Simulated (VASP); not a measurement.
# LiMg (Pm-3m) in VASP: single point with r2SCAN

Aim: the single point of LiMg with r2SCAN.

Everything below comes from runs of VASP 6.6.1. Logs are shortened: lines on timing, memory, paths and dates and some standing lists are left out, and cuts for length are marked.

## (1) The cell of the first run

Symmetry: Pm-3m, No. 221, cubic system. Conventional cell: a = 3.415 Å, b = 3.415 Å, c = 3.415 Å, α = 90.00°, β = 90.00°, γ = 90.00°. Within 3.9 Å of Li (site symmetry m-3m) lie 8 Mg at 2.96 Å and 6 Li at 3.42 Å. Mg (site symmetry m-3m) has 8 Li at 2.96 Å and 6 Mg at 3.42 Å within 3.9 Å.

## (2) Single point, r2SCAN, collinear spin, zero start

Input file POSCAR:

```
LiMg
1.0
    3.4153260000      0.0000000000      0.0000000000
    0.0000000000      3.4153260000      0.0000000000
    0.0000000000      0.0000000000      3.4153260000
Li Mg
1 1
Direct
    0.0000000000      0.0000000000      0.0000000000
    0.5000000000      0.5000000000      0.5000000000
```

Input file INCAR.step1:

```
ALGO = Normal
EDIFF = 1E-4
ENCUT = 520
GGA = PE
ISMEAR = -1
ISPIN = 2
LASPH = True
LCHARG = False
LREAL = False
LWAVE = True
MAGMOM = 0 0
NBANDS = 14
NELM = 150
PREC = Accurate
SIGMA = 0.1
```

Input file INCAR.step2:

```
ALGO = Normal
EDIFF = 1E-7
ENCUT = 520
ISIF = 2
ISMEAR = -1
ISPIN = 2
ISTART = 1
LASPH = True
LCHARG = False
LMIXTAU = True
LORBIT = 11
LREAL = False
LWAVE = False
MAGMOM = 0 0
METAGGA = R2SCAN
NBANDS = 14
NELM = 150
PREC = Accurate
SIGMA = 0.1
```

Input file KPOINTS:

```
k-points
0
Gamma
  7 7 7
```

Potentials or basis: VASP PAW PBE potentials, release 64 (Li_sv, Mg).

Launch:

```
$ cat potpaw_PBE.64/Li_sv/POTCAR potpaw_PBE.64/Mg/POTCAR > POTCAR
$ cp INCAR.step1 INCAR
$ mpirun -np 1 vasp_std > vasp.out
$ cp INCAR.step2 INCAR
$ mpirun -np 1 vasp_std > vasp.out
```

OUTCAR:

```text
EDIFF = 1E-7
   ENCUT = 520
   ISIF = 2
   ISMEAR = -1
   ISPIN = 2
   ISTART = 1
   LASPH = True
   LORBIT = 11
   LREAL = False
   METAGGA = R2SCAN
   NELM = 150
   PREC = Accurate

 ion  position               nearest neighbor table
   1  0.000  0.000  0.000-   2 2.96   2 2.96   2 2.96   2 2.96   2 2.96   2 2.96   2 2.96   2 2.96

   2  0.500  0.500  0.500-   1 2.96   1 2.96   1 2.96   1 2.96   1 2.96   1 2.96   1 2.96   1 2.96

  LATTYP: Found a simple cubic cell.
 ALAT       =     3.4153260000

  Lattice vectors:

 A1 = (   3.4153260000,   0.0000000000,   0.0000000000)
 A2 = (   0.0000000000,   3.4153260000,   0.0000000000)
 A3 = (   0.0000000000,   0.0000000000,   3.4153260000)

Analysis of symmetry for initial positions (statically):
=====================================================================
 Subroutine PRICEL returns:
 Original cell was already a primitive cell.

 Routine SETGRP: Setting up the symmetry group for a
 simple cubic supercell.

 Subroutine GETGRP returns: Found 48 space group operations
 (whereof 48 operations were pure point group operations)
 out of a pool of 48 trial point group operations.

The static configuration has the point symmetry O_h .

Analysis of symmetry for dynamics (positions and initial velocities):
=====================================================================
 Subroutine PRICEL returns:
 Original cell was already a primitive cell.

 Routine SETGRP: Setting up the symmetry group for a
 simple cubic supercell.

 Subroutine GETGRP returns: Found 48 space group operations
 (whereof 48 operations were pure point group operations)
 out of a pool of 48 trial point group operations.

The dynamic configuration has the point symmetry O_h .

Analysis of structural, dynamic, and magnetic symmetry:
=====================================================================
 Subroutine PRICEL returns:
 Original cell was already a primitive cell.

 Routine SETGRP: Setting up the symmetry group for a
 simple cubic supercell.

 Subroutine GETGRP returns: Found 48 space group operations
 (whereof 48 operations were pure point group operations)
 out of a pool of 48 trial point group operations.

The overall configuration has the point symmetry O_h .

 Subroutine INISYM returns: Found 48 space group operations
 (whereof 48 operations are pure point group operations),
 and found     1 'primitive' translations

----------------------------------------------------------------------------------------

                                     Primitive cell

  volume of cell :      39.8379

[... 139 lines left out ...]

 spin component 1

 k-point     1 :       0.0000    0.0000    0.0000
  band No.  band energies     occupation
      1     -45.7511      1.00000
      2      -4.1276      1.00000
      3       7.4001      0.00000
      4       7.4001      0.00000
      5       7.4001      0.00000
      6       8.0659      0.00000
      7       8.0659      0.00000
      8      14.7995      0.00000
      9      19.4177      0.00000
     10      19.4177      0.00000
     11      19.4177      0.00000
     12      19.4596      0.00000
     13      19.4596      0.00000
     14      19.4596      0.00000
[... 308 lines left out ...]
  band No.  band energies     occupation
      1     -45.7454      1.00000
      2       2.4264      0.00481
      3       3.7157      0.00000
      4       3.7157      0.00000
      5       5.6121      0.00000
      6       5.6121      0.00000
      7       5.6874      0.00000
      8       8.3692      0.00000
      9      10.8959      0.00000
     10      24.7819      0.00000
     11      24.9273      0.00000
     12      24.9273      0.00000
     13      25.2010      0.00000
     14      25.2010      0.00000
 Fermi energy:         1.8932266105

 spin component 2

 k-point     1 :       0.0000    0.0000    0.0000
  band No.  band energies     occupation
      1     -45.7511      1.00000
      2      -4.1276      1.00000
      3       7.4001      0.00000
      4       7.4001      0.00000
      5       7.4001      0.00000
      6       8.0659      0.00000
      7       8.0659      0.00000
      8      14.7995      0.00000
      9      19.4177      0.00000
     10      19.4177      0.00000
     11      19.4177      0.00000
     12      19.4596      0.00000
     13      19.4596      0.00000
     14      19.4596      0.00000
[... 309 lines left out ...]
      1     -45.7454      1.00000
      2       2.4264      0.00481
      3       3.7157      0.00000
      4       3.7157      0.00000
      5       5.6121      0.00000
      6       5.6121      0.00000
      7       5.6874      0.00000
      8       8.3692      0.00000
      9      10.8959      0.00000
     10      24.7819      0.00000
     11      24.9273      0.00000
     12      24.9273      0.00000
     13      25.2010      0.00000
     14      25.2010      0.00000

------------------------ aborting loop because EDIFF is reached ----------------------------------------

  FORCE on cell =-STRESS in cart. coord.  units (eV):
  Direction    XX          YY          ZZ          XY          YZ          ZX
  --------------------------------------------------------------------------------------
  -------------------------------------------------------------------------------------
  Total       -0.0148037     -0.0148037     -0.0148037      0.0000000     -0.0000000      0.0000000
  in kB       -0.5953681     -0.5953681     -0.5953681      0.0000000     -0.0000000      0.0000000
  external PRESSURE =      -0.5953681 kB  Pullay stress =       0.0000000 kB

 VOLUME and BASIS-vectors are now :
 -----------------------------------------------------------------------------
  energy-cutoff  :      520.00
  volume of cell :       39.84
      direct lattice vectors                 reciprocal lattice vectors
     3.415326000  0.000000000  0.000000000     0.292797818  0.000000000  0.000000000
     0.000000000  3.415326000  0.000000000     0.000000000  0.292797818  0.000000000
     0.000000000  0.000000000  3.415326000     0.000000000  0.000000000  0.292797818

 POSITION                                       TOTAL-FORCE (eV/Angst)
 -----------------------------------------------------------------------------------
      0.00000      0.00000      0.00000         0.000000      0.000000      0.000000
      1.70766      1.70766      1.70766         0.000000      0.000000      0.000000
 -----------------------------------------------------------------------------------
    total drift:                               -0.000000     -0.000000     -0.000000

  FREE ENERGIE OF THE ION-ELECTRON SYSTEM (eV)
  ---------------------------------------------------
  free  energy   TOTEN  =        -6.6849776679 eV

  energy  without entropy=       -6.6713022126  energy(sigma->0) =       -6.67813994

 total charge

# of ion       s       p       d       tot
------------------------------------------
    1        2.029   0.027   0.000   2.056
    2        0.203   0.123   0.006   0.332
--------------------------------------------------
tot          2.231   0.150   0.006   2.387

 magnetization (x)

# of ion       s       p       d       tot
------------------------------------------
    1       -0.000  -0.000   0.000  -0.000
    2        0.000  -0.000  -0.000   0.000
--------------------------------------------------
tot         -0.000  -0.000  -0.000  -0.000
```

OSZICAR.step1:

```text
N       E                     dE             d eps       ncg     rms          rms(c)
DAV:   1     0.483637481064E+01    0.48364E+01   -0.12290E+03  1120   0.267E+02
DAV:   2    -0.323729239428E+01   -0.80737E+01   -0.78628E+01  1460   0.576E+01
DAV:   3    -0.361494023043E+01   -0.37765E+00   -0.37598E+00  1546   0.842E+00
DAV:   4    -0.362838658729E+01   -0.13446E-01   -0.13445E-01  1258   0.155E+00
DAV:   5    -0.362869356465E+01   -0.30698E-03   -0.30698E-03  1528   0.223E-01    0.897E-01
DAV:   6    -0.359611133949E+01    0.32582E-01   -0.71242E-03  1342   0.236E-01    0.561E-01
DAV:   7    -0.357355069004E+01    0.22561E-01   -0.21793E-02  1354   0.384E-01    0.496E-02
DAV:   8    -0.357361092662E+01   -0.60237E-04   -0.80635E-04  1348   0.110E-01
   1 F= -.35736109E+01 E0= -.35659566E+01  d E =-.153087E-01  mag=     0.0001
```

Wall time 2.7 min (1 thread of AMD EPYC 7R13, shared host); peak memory 0.16 GiB.

Results:

- Free energy: -6.6850 eV
- Net moment: 0.00 μB per cell
- Valence electrons inside the program's atomic spheres: Li 2.06; Mg 0.33

Caveat: the cutoff is under 1.25 times the usual one of these potentials, so pressure, stress and relaxed cells hold a basis-set (Pulay) error; the PAW data sets were made with another functional, which shifts forces and pressure a little.
